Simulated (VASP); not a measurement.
# LuZn (Pm-3m) in VASP: further runs

The runs below take LuZn through single point, with r2SCAN.

Everything below comes from runs of VASP 6.6.1. Logs are shortened: lines on timing, memory, paths and dates and some standing lists are left out, and cuts for length are marked.

## 1. The cell of the first run

Symmetry: Pm-3m, No. 221, cubic system. Conventional cell: a = 3.491 Å, b = 3.491 Å, c = 3.491 Å, α = 90.00°, β = 90.00°, γ = 90.00°. Within 4.0 Å of Lu (site symmetry m-3m) lie 8 Zn at 3.02 Å and 6 Lu at 3.49 Å. Within 4.0 Å of Zn (site symmetry m-3m) lie 8 Lu at 3.02 Å and 6 Zn at 3.49 Å.

## 2. Single point, r2SCAN

The input, POSCAR:

```
LuZn
1.0
    3.4910000000      0.0000000000      0.0000000000
    0.0000000000      3.4910000000      0.0000000000
    0.0000000000      0.0000000000      3.4910000000
Lu Zn
1 1
Direct
    0.0000000000      0.0000000000      0.0000000000
    0.5000000000      0.5000000000      0.5000000000
```

The input, INCAR.step1:

```
SYSTEM = LuZn
PREC = Accurate ; ENCUT = 520
ISMEAR = 0 ; SIGMA = 0.1
LREAL = .FALSE. ; LASPH = .TRUE.
NELM = 60 ; NBANDS = 26
GGA = PE ; ALGO = Normal
EDIFF = 1E-4 ; LWAVE = .TRUE.
LCHARG = .FALSE.
```

The input, INCAR.step2:

```
SYSTEM = LuZn
PREC = Accurate ; ENCUT = 520
EDIFF = 1E-6 ; ISMEAR = 0
SIGMA = 0.1 ; LREAL = .FALSE.
LASPH = .TRUE. ; NELM = 60
ALGO = Normal ; ISIF = 2
LWAVE = .FALSE. ; LCHARG = .TRUE.
METAGGA = R2SCAN ; LMIXTAU = .TRUE.
LELF = .TRUE. ; LVHAR = .TRUE.
NBANDS = 26 ; ISTART = 1
```

The input, KPOINTS:

```
regular mesh
0
G
  6 6 6
  0 0 0
```

Potentials or basis: VASP PAW PBE potentials, release 64 (Lu, Zn).

Started as:

```
> cat potpaw_PBE.64/Lu/POTCAR potpaw_PBE.64/Zn/POTCAR > POTCAR
> cp INCAR.step1 INCAR
> mpirun -np 1 vasp_std > vasp.out
> cp INCAR.step2 INCAR
> mpirun -np 1 vasp_std > vasp.out
```

OUTCAR:

```text
SYSTEM = LuZn
   PREC = Accurate
   ENCUT = 520
   EDIFF = 1E-6
   ISMEAR = 0
   LREAL = .FALSE.
   LASPH = .TRUE.
   NELM = 60
   ISIF = 2
   METAGGA = R2SCAN
   ISTART = 1

 ion  position               nearest neighbor table
   1  0.000  0.000  0.000-   2 3.02   2 3.02   2 3.02   2 3.02   2 3.02   2 3.02   2 3.02   2 3.02

   2  0.500  0.500  0.500-   1 3.02   1 3.02   1 3.02   1 3.02   1 3.02   1 3.02   1 3.02   1 3.02

  LATTYP: Found a simple cubic cell.
 ALAT       =     3.4910000000

  Lattice vectors:

 A1 = (   3.4910000000,   0.0000000000,   0.0000000000)
 A2 = (   0.0000000000,   3.4910000000,   0.0000000000)
 A3 = (   0.0000000000,   0.0000000000,   3.4910000000)

Analysis of symmetry for initial positions (statically):
=====================================================================
 Subroutine PRICEL returns:
 Original cell was already a primitive cell.

 Routine SETGRP: Setting up the symmetry group for a
 simple cubic supercell.

 Subroutine GETGRP returns: Found 48 space group operations
 (whereof 48 operations were pure point group operations)
 out of a pool of 48 trial point group operations.

The static configuration has the point symmetry O_h .

Analysis of symmetry for dynamics (positions and initial velocities):
=====================================================================
 Subroutine PRICEL returns:
 Original cell was already a primitive cell.

 Routine SETGRP: Setting up the symmetry group for a
 simple cubic supercell.

 Subroutine GETGRP returns: Found 48 space group operations
 (whereof 48 operations were pure point group operations)
 out of a pool of 48 trial point group operations.

The dynamic configuration has the point symmetry O_h .

 Subroutine INISYM returns: Found 48 space group operations
 (whereof 48 operations are pure point group operations),
 and found     1 'primitive' translations

----------------------------------------------------------------------------------------

                                     Primitive cell

  volume of cell :      42.5451

  direct lattice vectors                    reciprocal lattice vectors
     3.491000000  0.000000000  0.000000000     0.286450874  0.000000000  0.000000000
     0.000000000  3.491000000  0.000000000     0.000000000  0.286450874  0.000000000
     0.000000000  0.000000000  3.491000000     0.000000000  0.000000000  0.286450874

  length of vectors
     3.491000000  3.491000000  3.491000000     0.286450874  0.286450874  0.286450874

  position of ions in fractional coordinates (direct lattice)
     0.000000000  0.000000000  0.000000000
     0.500000000  0.500000000  0.500000000

  ion indices of the primitive-cell ions
   primitive index   ion index
                 1           1
                 2           2

----------------------------------------------------------------------------------------

 KPOINTS: regular mesh

Automatic generation of k-mesh.
 Grid dimensions read from file:
 generate k-points for:    6    6    6

 Generating k-lattice:

  Cartesian coordinates                     Fractional coordinates (reciprocal lattice)
     0.047741812  0.000000000  0.000000000     0.166666667  0.000000000  0.000000000
     0.000000000  0.047741812  0.000000000     0.000000000  0.166666667  0.000000000
     0.000000000  0.000000000  0.047741812     0.000000000  0.000000000  0.166666667

  Length of vectors
     0.047741812  0.047741812  0.047741812

  Shift w.r.t. Gamma in fractional coordinates (k-lattice)
     0.000000000  0.000000000  0.000000000

 Subroutine IBZKPT returns following result:
 ===========================================

 Found     20 irreducible k-points:

 Following reciprocal coordinates:
            Coordinates               Weight
  0.000000  0.000000  0.000000      1.000000
  0.166667  0.000000  0.000000      6.000000
  0.333333  0.000000  0.000000      6.000000
  0.500000  0.000000  0.000000      3.000000
  0.166667  0.166667  0.000000     12.000000
  0.333333  0.166667  0.000000     24.000000
[... 12 lines left out ...]
  0.500000  0.500000  0.333333      6.000000
  0.500000  0.500000  0.500000      1.000000
   k-points           NKPTS =     20   k-points in BZ     NKDIM =     20   number of bands    NBANDS=     26
   number of dos      NEDOS =    301   number of ions     NIONS =      2
   total plane-waves  NPLWV =  21952
   dimension x,y,z NGX =    28 NGY =   28 NGZ =   28
   dimension x,y,z NGXF=    56 NGYF=   56 NGZF=   56
   ions per type =               1   1
   NGX,Y,Z   is equivalent  to a cutoff of  13.33, 13.33, 13.33 a.u.
   NGXF,Y,Z  is equivalent  to a cutoff of  26.67, 26.67, 26.67 a.u.
 SYSTEM =  LuZn
   PREC   = accura    normal or accurate (medium, high low for compatibility)
   ISTART =      1    job   : 0-new  1-cont  2-samecut
   ICHARG =      0    charge: 1-file 2-atom 10-const
   ISPIN  =      1    spin polarized calculation?
   LNONCOLLINEAR =      F non collinear calculations
   LSORBIT =      F    spin-orbit coupling
   LASPH  =      T    aspherical Exc in radial PAW
   ENCUT  =  520.0 eV  38.22 Ry    6.18 a.u.   6.49  6.49  6.49*2*pi/ulx,y,z
   NELM   =     60;   NELMIN=  2; NELMDL=  0     # of ELM steps
   EDIFF  = 0.1E-05   stopping-criterion for ELM
   LREAL  =      F    real-space projection
   EDIFFG = 0.1E-04   stopping-criterion for IOM
   NSW    =      0    number of steps for IOM
   IBRION =     -1    ionic relax: 0-MD 1-quasi-New 2-CG
   NFREE  =      0    steps in history (QN), initial steepest desc. (CG)
   ISIF   =      2    stress and relaxation
   ISYM   =      2    0-nonsym 1-usesym 2-fastsym
   POTIM  = 0.5000    time-step for ionic-motion
   TEBEG  =    0.0;   TEEND  =   0.0 temperature during run
   PSTRESS=    0.0 pullay stress
   NELECT =      37.0000    total number of electrons
   NUPDOWN=      -1.0000    fix difference up-down
   EMIN   =  10.00;   EMAX   =-10.00  energy-range for DOS
   EFERMI =   0.00;   METHOD = LEGACY
   ISMEAR =     0;   SIGMA  =   0.10  broadening in eV -4-tet -1-fermi 0-gaus
   EFERMI_NEDOS =   21; number of points for ismear=-14 and -15
   IALGO  =     38    algorithm
   IMIX   =      4    mixing-type and parameters
     AMIX     =   0.40;   BMIX     =  1.00
     AMIX_MAG =   1.60;   BMIX_MAG =  1.00
  volume/ion in A,a.u.               =      21.27       143.55
  Fermi-wavevector in a.u.,A,eV,Ry     =   1.562640  2.952961 33.223294  2.441843
  Thomas-Fermi vector in A             =   2.665529
   LORBIT       =      0    0 simple, 1 ext, 2 COOP (PROOUT), +10 PAW based schemes
   METAGGA = R2SCAN    functional components
   LHFCALC =     F    Hartree Fock is set to
   AEXX    =    0.0000 exact exchange contribution
   IVDW    =     0    specifies the selected vdW correction
   LEPSILON=     F    determine dielectric tensor
   LRPA    =     F    only Hartree local field effects (RPA)
 non-spin polarized calculation
 Gauss-broadening in eV      SIGMA  =   0.10
  energy-cutoff  :      520.00
  volume of cell :       42.55
 maximum number of plane-waves:      1189
 NGX is ok and might be reduce to    28
   NGX = 13   NGY = 13   NGZ = 13

 number of electron      37.0000012 magnetization

 Free energy of the ion-electron system (eV)
  ---------------------------------------------------
  ext. energy  EPLUGINS =         0.00000000
  ---------------------------------------------------
  free energy    TOTEN  =       -47.74970506 eV

  energy without entropy =      -47.73974773  energy(sigma->0) =      -47.74472639

 E-fermi :   2.6233     XC(G=0): -12.2119

 val. band max:        2.6121832097   @ k =   0.5000   0.5000   0.5000
 cond. band min:       2.6890685996   @ k =   0.1667   0.1667   0.1667
 fundamental gap:      0.0768853899
 Fermi energy:         2.6233463016

 k-point     1 :       0.0000    0.0000    0.0000
  band No.  band energies     occupation
      1     -55.6077      2.00000
      2     -25.5045      2.00000
      3     -25.5045      2.00000
      4     -25.5045      2.00000
      5      -5.7012      2.00000
      6      -4.9277      2.00000
[... 18 lines left out ...]
     25       7.8508      0.00000
     26      11.9984      0.00000

 k-point     2 :       0.1667    0.0000    0.0000
  band No.  band energies     occupation
      1     -55.6054      2.00000
      2     -25.5691      2.00000
      3     -25.4990      2.00000
      4     -25.4990      2.00000
      5      -5.2553      2.00000
      6      -4.9112      2.00000
[... 18 lines left out ...]
     25       9.7604      0.00000
     26      13.2781      0.00000

 k-point     3 :       0.3333    0.0000    0.0000
  band No.  band energies     occupation
      1     -55.6009      2.00000
      2     -25.6959      2.00000
      3     -25.4879      2.00000
      4     -25.4879      2.00000
      5      -4.8782      2.00000
      6      -4.8047      2.00000
[... 18 lines left out ...]
     25      11.9332      0.00000
     26      11.9763      0.00000

 k-point     4 :       0.5000    0.0000    0.0000
  band No.  band energies     occupation
      1     -55.5986      2.00000
      2     -25.7580      2.00000
      3     -25.4823      2.00000
      4     -25.4823      2.00000
      5      -4.8617      2.00000
      6      -4.7520      2.00000
[... 18 lines left out ...]
     25      12.9725      0.00000
     26      14.0396      0.00000

 k-point     5 :       0.1667    0.1667    0.0000
  band No.  band energies     occupation
      1     -55.6032      2.00000
      2     -25.5660      2.00000
      3     -25.5593      2.00000
      4     -25.4934      2.00000
      5      -4.9403      2.00000
      6      -4.8503      2.00000
[... 18 lines left out ...]
     25      10.9131      0.00000
     26      13.7731      0.00000

 k-point     6 :       0.3333    0.1667    0.0000
  band No.  band energies     occupation
      1     -55.5987      2.00000
      2     -25.6876      2.00000
      3     -25.5495      2.00000
      4     -25.4822      2.00000
      5      -4.8612      2.00000
      6      -4.7959      2.00000
[... 311 lines left out ...]
 k-point    17 :       0.3333    0.3333    0.3333
  band No.  band energies     occupation
      1     -55.5876      2.00000
      2     -25.6526      2.00000
      3     -25.6462      2.00000
      4     -25.6462      2.00000
      5      -4.8477      2.00000
      6      -4.7856      2.00000
[... 18 lines left out ...]
     25      11.0227      0.00000
     26      12.1905      0.00000

 k-point    18 :       0.5000    0.3333    0.3333
  band No.  band energies     occupation
      1     -55.5854      2.00000
      2     -25.7061      2.00000
      3     -25.6426      2.00000
      4     -25.6391      2.00000
      5      -4.8572      2.00000
      6      -4.7973      2.00000
[... 18 lines left out ...]
     25      12.0122      0.00000
     26      12.4725      0.00000

 k-point    19 :       0.5000    0.5000    0.3333
  band No.  band energies     occupation
      1     -55.5832      2.00000
      2     -25.6981      2.00000
      3     -25.6981      2.00000
      4     -25.6337      2.00000
      5      -4.8474      2.00000
      6      -4.8045      2.00000
[... 18 lines left out ...]
     25      10.2249      0.00000
     26      13.9204      0.00000

 k-point    20 :       0.5000    0.5000    0.5000
  band No.  band energies     occupation
      1     -55.5810      2.00000
      2     -25.6905      2.00000
      3     -25.6905      2.00000
      4     -25.6905      2.00000
      5      -4.8136      2.00000
      6      -4.8136      2.00000
[... 18 lines left out ...]
     25       9.5401      0.00000
     26      11.6231      0.00000

------------------------ aborting loop because EDIFF is reached ----------------------------------------

  FORCE on cell =-STRESS in cart. coord.  units (eV):
  Direction    XX          YY          ZZ          XY          YZ          ZX
  --------------------------------------------------------------------------------------
  -------------------------------------------------------------------------------------
  Total       -0.3395370     -0.3395370     -0.3395370     -0.0000000     -0.0000000      0.0000000
  in kB      -12.7863960    -12.7863960    -12.7863960     -0.0000000     -0.0000000      0.0000000
  external PRESSURE =     -12.7863960 kB  Pullay stress =       0.0000000 kB

 VOLUME and BASIS-vectors are now :
 -----------------------------------------------------------------------------
  energy-cutoff  :      520.00
  volume of cell :       42.55
      direct lattice vectors                 reciprocal lattice vectors
     3.491000000  0.000000000  0.000000000     0.286450874  0.000000000  0.000000000
     0.000000000  3.491000000  0.000000000     0.000000000  0.286450874  0.000000000
     0.000000000  0.000000000  3.491000000     0.000000000  0.000000000  0.286450874

 POSITION                                       TOTAL-FORCE (eV/Angst)
 -----------------------------------------------------------------------------------
      0.00000      0.00000      0.00000         0.000000      0.000000      0.000000
      1.74550      1.74550      1.74550         0.000000      0.000000      0.000000
 -----------------------------------------------------------------------------------
    total drift:                                0.000000      0.000000      0.000000

  FREE ENERGIE OF THE ION-ELECTRON SYSTEM (eV)
  ---------------------------------------------------
  free  energy   TOTEN  =       -47.7497050591 eV

  energy  without entropy=      -47.7397477295  energy(sigma->0) =      -47.74472639
```

It took 2.3 min on 1 thread of Oxide Virtual Turin-like, shared host; peak memory 0.16 GiB.

What came out:

```yaml
Free_energy: -47.7497 eV
Pressure: -1.3 GPa
Band_gap_on_the_k_mesh: zero (an odd number of electrons rules out a gap without spin polarisation)
```

Caveat: the PAW data sets were made with another functional, which shifts forces and pressure a little; spin-orbit coupling is left out, which moves the levels of the heavy elements.

## 3. Single point, r2SCAN (19.47 Å³/atom)

This run uses another cell than the first one, of 19.47 Å³/atom.

The input, POSCAR:

```
LuZn
1.0
    3.3892260964      0.0000000000      0.0000000000
    0.0000000000      3.3892260964      0.0000000000
    0.0000000000      0.0000000000      3.3892260964
Lu Zn
1 1
Direct
    0.0000000000      0.0000000000      0.0000000000
    0.5000000000      0.5000000000      0.5000000000
```

The input, INCAR.step1:

```
SYSTEM = LuZn
ALGO = Normal
EDIFF = 1E-4
ENCUT = 520
GGA = PE
ISMEAR = 0
LASPH = .True.
LCHARG = .False.
LREAL = .False.
LWAVE = .True.
NBANDS = 26
NELM = 80
PREC = Accurate
SIGMA = 0.1
```

The input, INCAR.step2:

```
SYSTEM = LuZn
ALGO = Normal
EDIFF = 1E-7
ENCUT = 520
ISIF = 2
ISMEAR = 0
ISTART = 1
LASPH = .True.
LCHARG = .False.
LMIXTAU = .True.
LREAL = .False.
LWAVE = .False.
METAGGA = R2SCAN
NBANDS = 26
NELM = 80
PREC = Accurate
SIGMA = 0.1
```

The input, KPOINTS:

```
k-points
0
Gamma
  12 12 12
  0 0 0
```

Potentials or basis: VASP PAW PBE potentials, release 64 (Lu, Zn).

Started as:

```
> cat potpaw_PBE.64/Lu/POTCAR potpaw_PBE.64/Zn/POTCAR > POTCAR
> cp INCAR.step1 INCAR
> mpirun -np 1 vasp_std > vasp.out
> cp INCAR.step2 INCAR
> mpirun -np 1 vasp_std > vasp.out
```

Wall time 9.8 min (1 thread of Oxide Virtual Turin-like, shared host); peak memory 0.21 GiB.

The run converged. Its results:

| Item | Value |
| --- | --- |
| Free energy | -47.6946 eV |
| Pressure | 5.7 GPa |
| Band gap on the k mesh | zero (an odd number of electrons rules out a gap without spin polarisation) |

Levels at points of the mesh, in eV from the Fermi level:
| k point | band 16 | band 17 | band 18 | band 19 | band 20 | band 21 | band 22 | band 23 |
| --- | --- | --- | --- | --- | --- | --- | --- | --- |
| (0.00, 0.00, 0.00) | -5.17 | -5.14 | 0.21 | 0.21 | 5.51 | 5.51 | 5.51 | 5.70 |
| (0.50, 0.00, 0.00) | -5.12 | -4.58 | -4.57 | 0.78 | 1.91 | 1.91 | 5.86 | 7.22 |
| (0.50, 0.50, 0.00) | -5.12 | -4.36 | -0.55 | -0.55 | 0.10 | 3.73 | 3.73 | 7.40 |
| (0.50, 0.50, 0.50) | -5.14 | -2.32 | -2.32 | -2.32 | 0.34 | 5.84 | 5.84 | 5.84 |

Caveat: the cell stands under pressure; the PAW data sets were made with another functional, which shifts forces and pressure a little; spin-orbit coupling is left out, which moves the levels of the heavy elements.

## 4. Single point, r2SCAN (20.09 Å³/atom)

This run uses another cell than the first one, of 20.09 Å³/atom.

The input, POSCAR:

```
LuZn
1.0
    3.4249047825      0.0000000000      0.0000000000
    0.0000000000      3.4249047825      0.0000000000
    0.0000000000      0.0000000000      3.4249047825
Lu Zn
1 1
Direct
    0.0000000000      0.0000000000      0.0000000000
    0.5000000000      0.5000000000      0.5000000000
```

The input, INCAR.step1:

```
  PREC = Accurate
  ENCUT = 520
  ISMEAR = 0
  SIGMA = 0.1
  LREAL = F
  LASPH = T
  NELM = 100
  NBANDS = 26
  GGA = PE
  ALGO = Normal
  EDIFF = 1E-4
  LWAVE = T
  LCHARG = F
```

The input, INCAR.step2:

```
  PREC = Accurate
  ENCUT = 520
  EDIFF = 1E-6
  ISMEAR = 0
  SIGMA = 0.1
  LREAL = F
  LASPH = T
  NELM = 100
  ALGO = Normal
  ISIF = 2
  LWAVE = F
  LCHARG = T
  METAGGA = R2SCAN
  LMIXTAU = T
  LELF = T
  LVHAR = T
  NBANDS = 26
  ISTART = 1
```

The input, KPOINTS:

```
Automatic mesh
0
Gamma
  12 12 12
```

Started as:

```
> cat potpaw_PBE.64/Lu/POTCAR potpaw_PBE.64/Zn/POTCAR > POTCAR
> cp INCAR.step1 INCAR
> mpirun -np 1 vasp_std > vasp.out
> cp INCAR.step2 INCAR
> mpirun -np 1 vasp_std > vasp.out
```

It took 10 min on 1 thread of Oxide Virtual Turin-like, shared host; peak memory 0.22 GiB.

It converged, with:

```yaml
Free_energy: -47.7290 eV
Pressure: 2.9 GPa
Band_gap_on_the_k_mesh: zero (an odd number of electrons rules out a gap without spin polarisation)
```

Levels at points of the mesh, in eV from the Fermi level:
```
           k point  band 15  band 16  band 17  band 18  band 19  band 20  band 21  band 22  band 23  band 24
(0.00, 0.00, 0.00)    -5.24    -5.24    -5.21     0.23     0.23     5.35     5.35     5.35     5.54     5.54
(0.50, 0.00, 0.00)    -5.19    -5.19    -4.59    -4.50     0.80     1.89     1.89     5.71     7.01     8.84
(0.50, 0.50, 0.00)    -5.20    -5.20    -4.29    -0.59    -0.59     0.07     3.65     3.65     7.18     8.15
(0.50, 0.50, 0.50)    -5.21    -5.21    -2.22    -2.22    -2.22     0.23     5.61     5.61     5.61     7.37
```

Caveat: the PAW data sets were made with another functional, which shifts forces and pressure a little; spin-orbit coupling is left out, which moves the levels of the heavy elements.

(Part 1 of 2 ends here.)

The gap in the log of VASP goes by the Fermi energy; the results here count the filled bands.